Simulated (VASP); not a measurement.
# Gap, carriers and strain in HfS2, part 7 of 10

Wanted: where the band edges of HfS2 lie, how heavy the carriers are and how strain moves the gap. The start is a computed cell from the Materials Project.

VASP 6.6.1, plane waves and PAW; the level of theory is named at each step.

So far, least gap on mesh and path (eV): step 3 (bands on a dense mesh, PBE) 1.17; step 5 (bands with spin-orbit coupling, PBE, spin-orbit coupling) 1.11; step 8 (bands on the mesh of the strain series, PBE) 1.17; step 10 (bands of the strained cell, strain hydrostatic -0.5 %, PBE) 1.12.

**12. Bands of the strained cell, strain hydrostatic 0.5 %**

Level of this step: PBE; plane waves and PAW (Hf_pv, S) (VASP).

INCAR

```
SYSTEM = HfS2
PREC = Accurate
ENCUT = 400
EDIFF = 1E-06
NELM = 100
ISMEAR = 0
SIGMA = 0.02
LREAL = .FALSE.
ALGO = Normal
GGA = PE
NBANDS = 24
LASPH = .TRUE.
LORBIT = 11
LWAVE = .FALSE.
LCHARG = .FALSE.
KPAR = 4
ISIF = 2
```

POSCAR

```
HfS2
1.0
    3.6578623200      0.0000000000      0.0000000000
   -1.8289311600      3.1678022100      0.0000000000
    0.0000000000      0.0000000000      6.0858398100
Hf S
1 2
Direct
    0.0000000000      0.0000000000      0.0000000000
    0.6666670000      0.3333330000      0.7643441122
    0.3333330000      0.6666670000      0.2356558878
```

KPOINTS

```
Automatic mesh
0
Gamma
8 8 6
0 0 0
```

KPOINTS_OPT

```
Line mode
16
Line-mode
Reciprocal
  0.00000000   0.00000000   0.00000000 GAMMA
  0.50000000   0.00000000   0.00000000 M

  0.50000000   0.00000000   0.00000000 M
  0.33333333   0.33333333   0.00000000 K

  0.33333333   0.33333333   0.00000000 K
  0.00000000   0.00000000   0.00000000 GAMMA

  0.00000000   0.00000000   0.00000000 GAMMA
  0.00000000   0.00000000   0.50000000 A

  0.00000000   0.00000000   0.50000000 A
  0.50000000   0.00000000   0.50000000 L

  0.50000000   0.00000000   0.50000000 L
  0.33333333   0.33333333   0.50000000 H

  0.33333333   0.33333333   0.50000000 H
  0.00000000   0.00000000   0.50000000 A

  0.50000000   0.00000000   0.50000000 L
  0.50000000   0.00000000   0.00000000 M

  0.33333333   0.33333333   0.00000000 K
  0.33333333   0.33333333   0.50000000 H
```

Potentials, in the order of the species: Hf_pv and S (PBE family, release 64).

On the command line:

```bash
> mpirun -np 4 vasp_std
```

Output:

```text
[... set-up lines as in an earlier step ...]
 entering main loop
       N       E                     dE             d eps       ncg     rms          rms(c)
DAV:   1     0.785848768283E+02    0.78585E+02   -0.87983E+03  2400   0.656E+02
DAV:   2    -0.199007156536E+02   -0.98486E+02   -0.94004E+02  3016   0.177E+02
DAV:   3    -0.247291556698E+02   -0.48284E+01   -0.48059E+01  3216   0.337E+01
DAV:   4    -0.247879392381E+02   -0.58784E-01   -0.58777E-01  2928   0.439E+00
[...]
DAV:  12    -0.229125823400E+02   -0.11051E-04   -0.26276E-05  3024   0.237E-02    0.197E-02
DAV:  13    -0.229125858748E+02   -0.35348E-05   -0.55716E-06  3112   0.101E-02    0.616E-03
DAV:  14    -0.229125862674E+02   -0.39259E-06   -0.58519E-07  2648   0.373E-03
   1 F= -.22912586E+02 E0= -.22912586E+02  d E =-.213289E-16
 Start KPOINTS_OPT (optional k-point list driver)
k-point batch [1-50\144]
       N       E                     dE             ncg
DAV:   1    -0.497525482716E+04   -0.27591E+05     2424
DAV:   2    -0.969842615254E+04   -0.47232E+04     3072
DAV:   3    -0.992363870944E+04   -0.22521E+03     3200
DAV:   4    -0.992644085708E+04   -0.28021E+01     2888
DAV:   5    -0.992649700700E+04   -0.56150E-01     3336
DAV:   6    -0.992649842957E+04   -0.14226E-02     3024
DAV:   7    -0.992649847202E+04   -0.42450E-04     3328
DAV:   8    -0.992649847325E+04   -0.12240E-05     2152
DAV:   9    -0.992649847344E+04   -0.19878E-06     2368
[...]
k-point batch [101-144\144]
       N       E                     dE             ncg
DAV:   1     0.159235122616E+03   -0.30813E+05     2120
DAV:   2    -0.407930869411E+04   -0.42385E+04     2696
DAV:   3    -0.428201667053E+04   -0.20271E+03     2824
DAV:   4    -0.428453267238E+04   -0.25160E+01     2576
DAV:   5    -0.428458013463E+04   -0.47462E-01     2912
DAV:   6    -0.428458131808E+04   -0.11834E-02     2664
DAV:   7    -0.428458135335E+04   -0.35274E-04     2920
DAV:   8    -0.428458135433E+04   -0.98203E-06     1816
```

It took 38 s on 4 MPI ranks of Intel Xeon Platinum 8488C (Sapphire Rapids), shared host; peak memory 0.87 GiB; 2.5 min of CPU time.

OUTCAR, selected parts (step 12):

```text
  Total       -0.1781290     -0.1781291      0.3801683     -0.0000000      0.0000000      0.0000000
  in kB       -4.0470576     -4.0470589      8.6373506     -0.0000000      0.0000000      0.0000000
  external PRESSURE =       0.1810781 kB  Pullay stress =       0.0000000 kB

 POSITION                                       TOTAL-FORCE (eV/Angst)
 -----------------------------------------------------------------------------------
      0.00000      0.00000      0.00000         0.000000      0.000000      0.000000
      1.82893      1.05593      4.65168        -0.000000     -0.000000      0.000003
     -0.00000      2.11187      1.43416         0.000000      0.000000     -0.000003
 -----------------------------------------------------------------------------------
    total drift:                               -0.000000      0.000000      0.000000

  FREE ENERGIE OF THE ION-ELECTRON SYSTEM (eV)
  ---------------------------------------------------
  free  energy   TOTEN  =       -22.9125862674 eV

  energy  without entropy=      -22.9125862674  energy(sigma->0) =      -22.91258627

[... 2 parts as in an earlier step ...]

[... 1 further part left out ...]
[key lines of the parts left out:]
E-fermi :   2.8400
```

The electronic bands at the labelled points (eV, zero at the valence-band top; v1 is the highest filled band, c1 the lowest empty one):

| point | v4 | v3 | v2 | v1 | c1 | c2 | c3 | c4 |
| --- | --- | --- | --- | --- | --- | --- | --- | --- |
| Γ | -2.69 | -0.06 | -0.04 | -0.04 | 2.04 | 2.04 | 2.70 | 5.46 |
| 0.47 of the way | -2.45 | -2.37 | -0.91 | -0.28 | 1.76 | 3.16 | 3.46 | 5.33 |
| M | -2.39 | -2.33 | -1.70 | -1.22 | 1.35 | 4.02 | 4.02 | 6.34 |
| 0.47 of the way | -2.35 | -2.21 | -2.02 | -1.56 | 2.12 | 3.76 | 3.86 | 5.69 |
| K | -3.37 | -1.99 | -1.99 | -1.59 | 2.62 | 3.72 | 3.72 | 5.69 |
| 0.53 of the way | -2.80 | -2.25 | -1.45 | -0.38 | 2.28 | 2.75 | 3.87 | 5.00 |
| Γ | -2.69 | -0.06 | -0.04 | -0.04 | 2.04 | 2.04 | 2.70 | 5.46 |
| 0.47 of the way | -2.68 | -0.70 | -0.08 | -0.08 | 2.02 | 2.02 | 2.84 | 5.68 |
| A | -2.67 | -1.54 | -0.13 | -0.13 | 2.01 | 2.01 | 2.92 | 5.85 |
| 0.47 of the way | -2.45 | -2.06 | -0.91 | -0.70 | 1.69 | 3.20 | 3.79 | 4.93 |
| L | -2.49 | -2.22 | -1.05 | -0.90 | 1.22 | 4.01 | 4.06 | 5.89 |
| 0.47 of the way | -2.37 | -2.34 | -1.73 | -1.13 | 1.91 | 3.81 | 3.87 | 5.58 |
| H | -3.52 | -1.98 | -1.73 | -1.73 | 2.77 | 3.44 | 3.44 | 6.19 |
| 0.47 of the way | -2.47 | -1.99 | -1.72 | -0.72 | 2.48 | 2.56 | 4.11 | 5.18 |
| A | -2.67 | -1.54 | -0.13 | -0.13 | 2.01 | 2.01 | 2.92 | 5.85 |
| jump to L | -2.49 | -2.22 | -1.05 | -0.90 | 1.22 | 4.01 | 4.06 | 5.89 |
| 0.53 of the way | -2.44 | -2.26 | -1.32 | -1.14 | 1.30 | 4.02 | 4.04 | 5.97 |
| M | -2.39 | -2.33 | -1.70 | -1.22 | 1.35 | 4.02 | 4.02 | 6.34 |
| jump to K | -3.37 | -1.99 | -1.99 | -1.59 | 2.62 | 3.72 | 3.72 | 5.69 |
| 0.47 of the way | -3.44 | -1.87 | -1.87 | -1.76 | 2.69 | 3.59 | 3.59 | 5.90 |
| H | -3.52 | -1.98 | -1.73 | -1.73 | 2.77 | 3.44 | 3.44 | 6.19 |

Of the projections kept (Hf, S), the largest for each band there; the rest of the weight can lie on other orbitals:

| point | v4 | v3 | v2 | v1 | c1 | c2 | c3 | c4 |
| --- | --- | --- | --- | --- | --- | --- | --- | --- |
| Γ | S 0.54 | S 0.98 | S 0.93 | S 0.93 | Hf 0.98 | Hf 0.98 | Hf 0.90 | S 0.69 |
| M | S 0.59 | S 0.64 | S 0.86 | S 0.82 | Hf 0.79 | Hf 1.00 | Hf 0.97 | Hf 0.88 |
| K | S 0.62 | S 0.73 | S 0.73 | S 0.77 | Hf 0.98 | Hf 0.79 | Hf 0.79 | Hf 0.87 |
| Γ | S 0.54 | S 0.98 | S 0.93 | S 0.93 | Hf 0.98 | Hf 0.98 | Hf 0.90 | S 0.69 |
| A | S 0.53 | S 0.97 | S 0.93 | S 0.93 | Hf 0.98 | Hf 0.98 | Hf 0.82 | Hf 0.63 |
| L | S 0.60 | S 0.66 | S 0.82 | S 0.86 | Hf 0.85 | Hf 1.00 | Hf 0.98 | Hf 0.60 |

Between step 8 and this run (strain hydrostatic 0.5 %) the value for the least gap on mesh and path moves from 1.17 eV to 1.22 eV.

**13. Strained cell, atoms relaxed, strain along x -0.5 %**

Changes to INCAR since step 12:

```diff
@@ -10,3 +10,3 @@
 GGA = PE
-NBANDS = 24
+NBANDS = 17
 LASPH = .TRUE.
@@ -16,2 +16,5 @@
 KPAR = 4
+IBRION = 2
+NSW = 30
 ISIF = 2
+EDIFFG = -0.003
```

POSCAR

```
HfS2
1.0
    3.6214656800      0.0000000000      0.0000000000
   -1.8107328400      3.1520420000      0.0000000000
    0.0000000000      0.0000000000      6.0555620000
Hf S
1 2
Direct
    0.0000000000      0.0000000000      0.0000000000
    0.6666670000      0.3333330000      0.7618284402
    0.3333330000      0.6666670000      0.2381715598
```

KPOINTS is that of step 12.

On the command line:

```bash
> mpirun -np 4 vasp_std
```

Output:

```text
[... set-up lines as in an earlier step ...]
 entering main loop
       N       E                     dE             d eps       ncg     rms          rms(c)
DAV:   1     0.779774822676E+02    0.77977E+02   -0.95451E+03  3980   0.928E+02
DAV:   2    -0.203014509985E+02   -0.98279E+02   -0.95621E+02  5153   0.214E+02
DAV:   3    -0.246788309946E+02   -0.43774E+01   -0.43661E+01  5183   0.416E+01
DAV:   4    -0.247321599352E+02   -0.53329E-01   -0.53303E-01  5469   0.533E+00
[...]
DAV:  12    -0.229083134009E+02    0.68483E-06   -0.29246E-05  4926   0.295E-02    0.292E-02
DAV:  13    -0.229083162665E+02   -0.28656E-05   -0.67146E-06  4804   0.148E-02    0.938E-03
DAV:  14    -0.229083165090E+02   -0.24252E-06   -0.78951E-07  4015   0.567E-03
   1 F= -.22908317E+02 E0= -.22908317E+02  d E =-.229083E+02
[... from here on, the cycles between the ionic steps are left out ...]
   2 F= -.22908484E+02 E0= -.22908484E+02  d E =-.167130E-03
   3 F= -.22908521E+02 E0= -.22908521E+02  d E =-.204175E-03
   4 F= -.22908521E+02 E0= -.22908521E+02  d E =-.204070E-03
   5 F= -.22908524E+02 E0= -.22908524E+02  d E =-.349859E-05
   6 F= -.22908526E+02 E0= -.22908526E+02  d E =-.511788E-05
[...]
reached required accuracy - stopping structural energy minimisation
```

It took 60 s on 4 MPI ranks; peak memory 0.89 GiB.

OUTCAR, selected parts (step 13):

```text
  Total        0.4693803      0.2261974      0.4457909      0.0000000     -0.0037110      0.0000000
  in kB       10.8793918      5.2428489     10.3326311      0.0000000     -0.0860137      0.0000000
  external PRESSURE =       8.8182906 kB  Pullay stress =       0.0000000 kB

 POSITION                                       TOTAL-FORCE (eV/Angst)
 -----------------------------------------------------------------------------------
      0.00000      0.00000      0.00000        -0.000000      0.000000      0.000000
      1.81073      1.05305      4.60954        -0.000000     -0.000440      0.000133
     -0.00000      2.09899      1.44602         0.000000      0.000440     -0.000133
 -----------------------------------------------------------------------------------
    total drift:                               -0.000000      0.000000     -0.000000

  FREE ENERGIE OF THE ION-ELECTRON SYSTEM (eV)
  ---------------------------------------------------
  free  energy   TOTEN  =       -22.9085256967 eV

  energy  without entropy=      -22.9085256967  energy(sigma->0) =      -22.90852570

[... 1 part as in an earlier step ...]

[... 3 further parts left out ...]
[key lines of the parts left out:]
E-fermi :   3.0853
```

The run keeps the 4 symmetry operations of its start, so it cannot find a distortion of lower symmetry.

Hardly anything moved in the relaxation; the energy changed by under 0.2 meV an atom.

**14. Bands of the strained cell, strain along x -0.5 %**

Changes to INCAR since step 13:

```diff
@@ -10,3 +10,3 @@
 GGA = PE
-NBANDS = 17
+NBANDS = 24
 LASPH = .TRUE.
@@ -16,5 +16,2 @@
 KPAR = 4
-IBRION = 2
-NSW = 30
 ISIF = 2
-EDIFFG = -0.003
```

POSCAR

```
HfS2
1.0
    3.6214656800      0.0000000000      0.0000000000
   -1.8107328400      3.1520420000      0.0000000000
    0.0000000000      0.0000000000      6.0555620000
Hf S
1 2
Direct
    0.0000000000      0.0000000000      0.0000000000
    0.6670434782      0.3340859564      0.7612078330
    0.3329565218      0.6659140436      0.2387921670
```

KPOINTS is that of step 13.

KPOINTS_OPT

```
Line mode
16
Line-mode
Reciprocal
  0.00000000   0.00000000   0.00000000 GAMMA
 -0.66500411   0.33250206   0.00000000 X

 -0.66500411   0.33250206   0.00000000 X
 -0.50000000   0.00000000   0.00000000 S

 -0.50000000   0.00000000   0.00000000 S
 -0.50000000   0.00000000   0.50000000 R

 -0.50000000   0.00000000   0.50000000 R
 -0.66500411   0.33250206   0.50000000 A

 -0.66500411   0.33250206   0.50000000 A
  0.00000000   0.00000000   0.50000000 Z

  0.00000000   0.00000000   0.50000000 Z
  0.00000000   0.00000000   0.00000000 GAMMA

  0.00000000   0.00000000   0.00000000 GAMMA
  0.00000000  -0.50000000   0.00000000 Y

  0.00000000  -0.50000000   0.00000000 Y
 -0.33499589  -0.33250206   0.00000000 X1

 -0.33499589  -0.33250206   0.00000000 X1
 -0.33499589  -0.33250206   0.50000000 A1

 -0.33499589  -0.33250206   0.50000000 A1
  0.00000000  -0.50000000   0.50000000 T

  0.00000000  -0.50000000   0.50000000 T
  0.00000000  -0.50000000   0.00000000 Y

  0.00000000   0.00000000   0.50000000 Z
  0.00000000  -0.50000000   0.50000000 T
```

On the command line:

```bash
> mpirun -np 4 vasp_std
```

Output:

```text
[... set-up lines as in an earlier step ...]
 entering main loop
       N       E                     dE             d eps       ncg     rms          rms(c)
DAV:   1     0.780904243082E+02    0.78090E+02   -0.88773E+03  5488   0.659E+02
DAV:   2    -0.199410591238E+02   -0.98031E+02   -0.93686E+02  6800   0.178E+02
DAV:   3    -0.246780636939E+02   -0.47370E+01   -0.47167E+01  7256   0.336E+01
DAV:   4    -0.247352148484E+02   -0.57151E-01   -0.57144E-01  6656   0.436E+00
[...]
DAV:  12    -0.229085219324E+02   -0.84890E-05   -0.26442E-05  6880   0.239E-02    0.191E-02
DAV:  13    -0.229085251882E+02   -0.32558E-05   -0.59270E-06  7072   0.103E-02    0.575E-03
DAV:  14    -0.229085255816E+02   -0.39342E-06   -0.62164E-07  6080   0.377E-03
   1 F= -.22908526E+02 E0= -.22908526E+02  d E =-.403463E-22
 Start KPOINTS_OPT (optional k-point list driver)
k-point batch [1-114\192]
       N       E                     dE             ncg
DAV:   1    -0.107777789559E+05   -0.64007E+05     5496
DAV:   2    -0.216752492660E+05   -0.10897E+05     7032
DAV:   3    -0.221899282816E+05   -0.51468E+03     7152
DAV:   4    -0.221963222558E+05   -0.63940E+01     6680
DAV:   5    -0.221964435381E+05   -0.12128E+00     7416
DAV:   6    -0.221964466567E+05   -0.31187E-02     7120
DAV:   7    -0.221964467477E+05   -0.90989E-04     7440
DAV:   8    -0.221964467503E+05   -0.25620E-05     4920
DAV:   9    -0.221964467507E+05   -0.43237E-06     5344
k-point batch [115-192\192]
       N       E                     dE             ncg
DAV:   1     0.101428681024E+04   -0.57713E+05     3776
DAV:   2    -0.632849827021E+04   -0.73428E+04     4744
DAV:   3    -0.667206131524E+04   -0.34356E+03     4968
DAV:   4    -0.667625104007E+04   -0.41897E+01     4512
DAV:   5    -0.667632942114E+04   -0.78381E-01     5152
DAV:   6    -0.667633136896E+04   -0.19478E-02     4720
DAV:   7    -0.667633142642E+04   -0.57462E-04     5152
DAV:   8    -0.667633142800E+04   -0.15843E-05     3288
DAV:   9    -0.667633142827E+04   -0.26698E-06     3640
```

The job ended after 59 s (4 MPI ranks; peak memory 1.2 GiB).

From OUTCAR (step 14):

```text
  Total        0.4675736      0.2290150      0.4479091      0.0000000     -0.0008685      0.0000000
  in kB       10.8375168      5.3081566     10.3817278      0.0000000     -0.0201302      0.0000000
  external PRESSURE =       8.8424671 kB  Pullay stress =       0.0000000 kB

 POSITION                                       TOTAL-FORCE (eV/Angst)
 -----------------------------------------------------------------------------------
      0.00000      0.00000      0.00000         0.000000      0.000000      0.000000
      1.81073      1.05305      4.60954        -0.000000     -0.000661      0.000054
     -0.00000      2.09899      1.44602         0.000000      0.000661     -0.000054
 -----------------------------------------------------------------------------------
    total drift:                                0.000000      0.000000      0.000000

  FREE ENERGIE OF THE ION-ELECTRON SYSTEM (eV)
  ---------------------------------------------------
  free  energy   TOTEN  =       -22.9085255816 eV

  energy  without entropy=      -22.9085255816  energy(sigma->0) =      -22.90852558

[... 1 part as in an earlier step ...]

[... 2 further parts left out ...]
[key lines of the parts left out:]
E-fermi :   3.0420
```

The run ends at a pressure of 0.88 GPa, with forces up to 6.6e-4 eV/Å.

**15. Strained cell, atoms relaxed, strain along x 0.5 %**

Changes to INCAR since step 14:

```diff
@@ -10,3 +10,3 @@
 GGA = PE
-NBANDS = 24
+NBANDS = 17
 LASPH = .TRUE.
@@ -16,2 +16,5 @@
 KPAR = 4
+IBRION = 2
+NSW = 30
 ISIF = 2
+EDIFFG = -0.003
```

POSCAR

```
HfS2
1.0
    3.6578623200      0.0000000000      0.0000000000
   -1.8289311600      3.1520420000      0.0000000000
    0.0000000000      0.0000000000      6.0555620000
Hf S
1 2
Direct
    0.0000000000      0.0000000000      0.0000000000
    0.6666670000      0.3333330000      0.7618284402
    0.3333330000      0.6666670000      0.2381715598
```

KPOINTS is that of step 14.

On the command line:

```bash
> mpirun -np 4 vasp_std
```

Output:

```text
[... set-up lines as in an earlier step ...]
 entering main loop
       N       E                     dE             d eps       ncg     rms          rms(c)
DAV:   1     0.791163753742E+02    0.79116E+02   -0.95179E+03  3924   0.927E+02
DAV:   2    -0.201912426912E+02   -0.99308E+02   -0.97152E+02  5083   0.218E+02
DAV:   3    -0.247165026182E+02   -0.45253E+01   -0.45124E+01  5284   0.421E+01
DAV:   4    -0.247714851645E+02   -0.54983E-01   -0.54954E-01  5495   0.540E+00
[...]
DAV:  12    -0.229101993612E+02   -0.23015E-05   -0.24454E-05  5019   0.269E-02    0.274E-02
DAV:  13    -0.229102021704E+02   -0.28092E-05   -0.67653E-06  4575   0.145E-02    0.869E-03
DAV:  14    -0.229102024120E+02   -0.24163E-06   -0.85250E-07  4074   0.592E-03
   1 F= -.22910202E+02 E0= -.22910202E+02  d E =-.229102E+02
[... from here on, the cycles between the ionic steps are left out ...]
   2 F= -.22910419E+02 E0= -.22910419E+02  d E =-.216670E-03
   3 F= -.22910471E+02 E0= -.22910471E+02  d E =-.268377E-03
   4 F= -.22910474E+02 E0= -.22910474E+02  d E =-.271330E-03
   5 F= -.22910474E+02 E0= -.22910474E+02  d E =-.271465E-03
   6 F= -.22910477E+02 E0= -.22910477E+02  d E =-.358969E-05
   7 F= -.22910479E+02 E0= -.22910479E+02  d E =-.501972E-05
[...]
reached required accuracy - stopping structural energy minimisation
```

Run time: 62 s. Hardware: 4 MPI ranks; peak memory 0.9 GiB.

From OUTCAR (step 15):

```text
  Total       -0.1175357      0.1205237      0.4284132      0.0000000      0.0035094      0.0000000
  in kB       -2.6971594      2.7657264      9.8310430      0.0000000      0.0805312      0.0000000
  external PRESSURE =       3.2998700 kB  Pullay stress =       0.0000000 kB

 POSITION                                       TOTAL-FORCE (eV/Angst)
 -----------------------------------------------------------------------------------
      0.00000      0.00000      0.00000        -0.000000      0.000000      0.000000
      1.82893      1.04835      4.61777         0.000000      0.000465     -0.000540
     -0.00000      2.10370      1.43780         0.000000     -0.000465      0.000540
 -----------------------------------------------------------------------------------
    total drift:                                0.000000     -0.000000     -0.000000

  FREE ENERGIE OF THE ION-ELECTRON SYSTEM (eV)
  ---------------------------------------------------
  free  energy   TOTEN  =       -22.9104788963 eV

  energy  without entropy=      -22.9104788963  energy(sigma->0) =      -22.91047890

[... 2 parts as in an earlier step ...]

[... 2 further parts left out ...]
[key lines of the parts left out:]
E-fermi :   2.9732
```

Step by step:

| step | energy less that of the first step (eV) | largest force (eV/Å) |
| --- | --- | --- |
| 1 | 0.0000 | 0.0554 |
| 2 | -0.0002 | 0.0245 |
| 3 | -0.0003 | 0.0076 |
| 4 | -0.0003 | 0.0064 |
| 5 | -0.0003 | 0.0065 |
| 6 | -0.0003 | 0.0038 |
| 7 | -0.0003 | 0.0007 |

Final coordinates:

```xyz
3
Lattice="3.6579 0.0000 0.0000 -1.8289 3.1520 0.0000 0.0000 0.0000 6.0556" Properties=species:S:1:pos:R:3 pbc="T T T"
Hf    0.0000    0.0000    0.0000
S     1.8289    1.0483    4.6178
S     0.0000    2.1037    1.4378
```

First to last step the energy falls by 0.000 eV; the largest move, 0.005 Å, is that of S2 and 1 other atom alike.

(Continued in part 8 of 10.)

[Lines on the potential files, build, host, timing and source positions are cut from VASP's logs without a mark.]

[Logs are printed without paths, hosts, clocks, repeated set-up lines and the standing remarks that a program may print on its own settings, such as how far it seeks lower states.]

[Hosts, paths, dates, database ids (printed as entryN), source tags and the programs' standing remarks are cut or masked in the printed files.]

[In band tables of VASP the shares of atoms and orbitals are scaled to a sum of 1 inside the atoms' spheres.]
